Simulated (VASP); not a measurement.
# PbS (Cmcm) in VASP: a series of runs, part 2 of 2

VASP 6.6.1.

**3. Relaxation of cell and atoms, PBE+D4**

This run uses another cell than the first one, of 26.66 Å³/atom.

INCAR

```
SYSTEM = PbS
PREC = Accurate
ENCUT = 600
EDIFF = 1E-7
ISMEAR = 0
SIGMA = 0.02
LREAL = .False.
LASPH = .True.
NELM = 80
ALGO = Normal
ISIF = 3
LWAVE = .False.
LCHARG = .False.
GGA = PE
IVDW = 13
IBRION = 2
NSW = 80
EDIFFG = -0.005
```

KPOINTS

```
Automatic mesh
0
Gamma
  6 6 6
  0 0 0
```

POSCAR

```
PbS
1.0
    2.0799526950     -5.9912968650      0.0000000000
    2.0799526950      5.9912968650      0.0000000000
    0.0000000000      0.0000000000      4.2793209400
Pb S
2 2
Direct
    0.8694366500      0.1305633500      0.7500000000
    0.1305633500      0.8694366500      0.2500000000
    0.6452029100      0.3547970900      0.7500000000
    0.3547970900      0.6452029100      0.2500000000
```

Potentials or basis: VASP PAW PBE potentials, release 64 (Pb_d, S).

The run is started by

```sh
> cat potpaw_PBE.64/Pb_d/POTCAR potpaw_PBE.64/S/POTCAR > POTCAR
> mpirun -np 1 vasp_std > vasp.out
```

OUTCAR:

```text
SYSTEM = PbS
   PREC = Accurate
   ENCUT = 600
   EDIFF = 1E-7
   ISMEAR = 0
   LREAL = .False.
   LASPH = .True.
   NELM = 80
   ISIF = 3
   GGA = PE
   IVDW = 13
   IBRION = 2
   NSW = 80
   EDIFFG = -0.005

 ion  position               nearest neighbor table
   1  0.869  0.131  0.750-   3 2.69   4 2.99   4 2.99   4 2.99   4 2.99   2 3.79   2 3.79   2 4.13
                             2 4.13   2 4.13   2 4.13
   2  0.131  0.869  0.250-   4 2.69   3 2.99   3 2.99   3 2.99   3 2.99   1 3.79   1 3.79   1 4.13
                             1 4.13   1 4.13   1 4.13
   3  0.645  0.355  0.750-   1 2.69   2 2.99   2 2.99   2 2.99   2 2.99
   4  0.355  0.645  0.250-   2 2.69   1 2.99   1 2.99   1 2.99   1 2.99

  LATTYP: Found a base centered orthorhombic cell.
 ALAT       =     4.1599053900
 B/A-ratio  =     2.8804966956
 C/A-ratio  =     1.0287063139

  Lattice vectors:

 A1 = (   2.0799526950,  -5.9912968650,   0.0000000000)
 A2 = (   2.0799526950,   5.9912968650,   0.0000000000)
 A3 = (   0.0000000000,   0.0000000000,   4.2793209400)

Analysis of symmetry for initial positions (statically):
=====================================================================
 Subroutine PRICEL returns:
 Original cell was already a primitive cell.

 Routine SETGRP: Setting up the symmetry group for a
 base centered orthorhombic supercell.

[... 172 lines left out ...]
  free energy    TOTEN  =       -17.37794810 eV

  energy without entropy =      -17.37794810  energy(sigma->0) =      -17.37794810

------------------------ aborting loop because EDIFF is reached ----------------------------------------

  DFT-D4 for vdW energy calculation

  Edisp (eV):   -1.49780
[... 111 lines left out ...]
  FREE ENERGIE OF THE ION-ELECTRON SYSTEM (eV)
  ---------------------------------------------------
  free  energy   TOTEN  =       -18.8840737178 eV

  energy  without entropy=      -18.8840737178  energy(sigma->0) =      -18.88407372

[... ionic steps 4 to 15 ...]

--------------------------------------- Ionic step       16  -------------------------------------------

 number of electron      40.0000001 magnetization

------------------------ aborting loop because EDIFF is reached ----------------------------------------
[... 79 lines left out ...]
--------------------------------------- Ionic step       18  -------------------------------------------

 number of electron      40.0000000 magnetization

 Free energy of the ion-electron system (eV)
  ---------------------------------------------------
  ext. energy  EPLUGINS =         0.00000000
  ---------------------------------------------------
  free energy    TOTEN  =       -17.34104769 eV

  energy without entropy =      -17.34104769  energy(sigma->0) =      -17.34104769

 E-fermi :   5.4836     XC(G=0):  -9.8130

 val. band max:        5.4017035001   @ k =   0.5000   0.5000   0.3333
 cond. band min:       6.6380772712   @ k =   0.5000   0.5000   0.0000
 fundamental gap:      1.2363737712
 Fermi energy:         5.4836048571

 k-point     1 :       0.0000    0.0000    0.0000
  band No.  band energies     occupation
      1     -11.0460      2.00000
      2     -10.9472      2.00000
      3     -10.9455      2.00000
      4     -10.9241      2.00000
      5     -10.8790      2.00000
      6     -10.8779      2.00000
[... 637 lines left out ...]
     23       9.3261      0.00000
     24       9.5802      0.00000

 [... further k-points ...]

------------------------ aborting loop because EDIFF is reached ----------------------------------------

  DFT-D4 for vdW energy calculation

  Edisp (eV):   -1.55682
[... 27 lines left out ...]
  FREE ENERGIE OF THE ION-ELECTRON SYSTEM (eV)
  ---------------------------------------------------
  free  energy   TOTEN  =       -18.8978691374 eV

  energy  without entropy=      -18.8978691374  energy(sigma->0) =      -18.89786914

 reached required accuracy - stopping structural energy minimisation
```

OSZICAR:

```text
N       E                     dE             d eps       ncg     rms          rms(c)
DAV:   1     0.428989775169E+03    0.42899E+03   -0.20968E+04  2496   0.197E+03
DAV:   2     0.321186651555E+02   -0.39687E+03   -0.39212E+03  2536   0.472E+02
DAV:   3    -0.164799429376E+02   -0.48599E+02   -0.47911E+02  3392   0.175E+02
DAV:   4    -0.183232775666E+02   -0.18433E+01   -0.18417E+01  2920   0.380E+01
[... 170 lines left out ...]
DAV:   2    -0.173410608860E+02    0.18942E-04   -0.18910E-04  3552   0.161E-01    0.198E-02
DAV:   3    -0.173410500902E+02    0.10796E-04   -0.23788E-05  3760   0.622E-02    0.950E-03
DAV:   4    -0.173410481557E+02    0.19345E-05   -0.37571E-06  3920   0.218E-02    0.244E-03
DAV:   5    -0.173410477856E+02    0.37004E-06   -0.25706E-07  2144   0.681E-03    0.862E-04
DAV:   6    -0.173410476867E+02    0.98945E-07   -0.11645E-07  1688   0.367E-03
  18 F= -.18897869E+02 E0= -.18897869E+02  d E =-.564545E-04
```

CONTCAR:

```text
PbS
   1.00000000000000
     2.0552157970044549   -5.8167477567332488    0.0000000000000000
     2.0552157970044549    5.8167477567332488   -0.0000000000000000
     0.0000000000000000    0.0000000000000000    4.2739410155432243
  Pb              S
     2     2
Direct
     0.8728744167932806    0.1271255832067192    0.7500000000000000
     0.1271255832067192    0.8728744167932806    0.2500000000000000
     0.6403735536297459    0.3596264463702542    0.7500000000000000
     0.3596264463702542    0.6403735536297459    0.2500000000000000

  0.00000000E+00  0.00000000E+00  0.00000000E+00
  0.00000000E+00  0.00000000E+00  0.00000000E+00
  0.00000000E+00  0.00000000E+00  0.00000000E+00
  0.00000000E+00  0.00000000E+00  0.00000000E+00
```

Wall time 27 min (1 thread of AMD EPYC 9R45 (Zen 5), shared host); peak memory 0.38 GiB.

Results:

- Free energy: -18.8979 eV
- Relaxed volume: 25.55 Å³/atom
- Relaxed cell: a = 6.169 Å, b = 6.169 Å, c = 4.274 Å, α = 90.00°, β = 90.00°, γ = 141.08°
- Space group after relaxing (to 0.1 Å): Cmcm (No. 63)
- Energy gained by relaxing: 5.5 meV/atom
- Ionic steps: 18
- Pressure after relaxing: 0.0 GPa
- Largest force after relaxing: 0.004 eV/Å
- Band gap on the k mesh: 1.24 eV (least direct gap 1.29 eV)
- Dispersion energy per atom: -0.389 eV

Forces on the atoms (eV/Å):
```
Pb   0.000  0.004  0.000
Pb   0.000 -0.004  0.000
S    0.000 -0.001  0.000
S    0.000  0.001  0.000
```

Step by step:
```csv
step,energy change (eV),largest force (eV/Å),pressure (GPa),volume (Å³)
1,0.0000,0.0989,-0.89,106.65
2,-0.0083,0.1562,0.07,104.38
3,-0.0083,0.1620,0.15,104.20
4,-0.0124,0.1017,0.08,103.85
5,-0.0158,0.0056,-0.02,103.26
6,-0.0195,0.0237,-0.06,102.98
7,-0.0209,0.0442,-0.09,102.70
8,-0.0209,0.0471,-0.09,102.66
9,-0.0215,0.0382,0.01,102.31
10,-0.0216,0.0319,0.08,102.07
11,-0.0217,0.0291,0.11,101.96
12,-0.0218,0.0346,-0.05,102.17
13,-0.0218,0.0291,-0.02,102.13
14,-0.0220,0.0217,-0.01,102.13
15,-0.0221,0.0091,0.00,102.13
16,-0.0221,0.0057,0.01,102.13
17,-0.0221,0.0050,-0.01,102.17
18,-0.0221,0.0045,-0.01,102.19
```

Final structure:
```cif
data_structure
_symmetry_space_group_name_H-M 'P 1'
_symmetry_Int_Tables_number 1
_cell_length_a 6.1692
_cell_length_b 6.1692
_cell_length_c 4.2739
_cell_angle_alpha 90.000
_cell_angle_beta 90.000
_cell_angle_gamma 141.081
_cell_volume 102.19
loop_
_atom_site_label
_atom_site_type_symbol
_atom_site_fract_x
_atom_site_fract_y
_atom_site_fract_z
_atom_site_occupancy
Pb1 Pb 0.87287 0.12713 0.75000 1
Pb2 Pb 0.12713 0.87287 0.25000 1
S1 S 0.64037 0.35963 0.75000 1
S2 S 0.35963 0.64037 0.25000 1
```

Caveat: spin-orbit coupling is left out, which moves the levels of the heavy elements. A k mesh can miss the band edges.
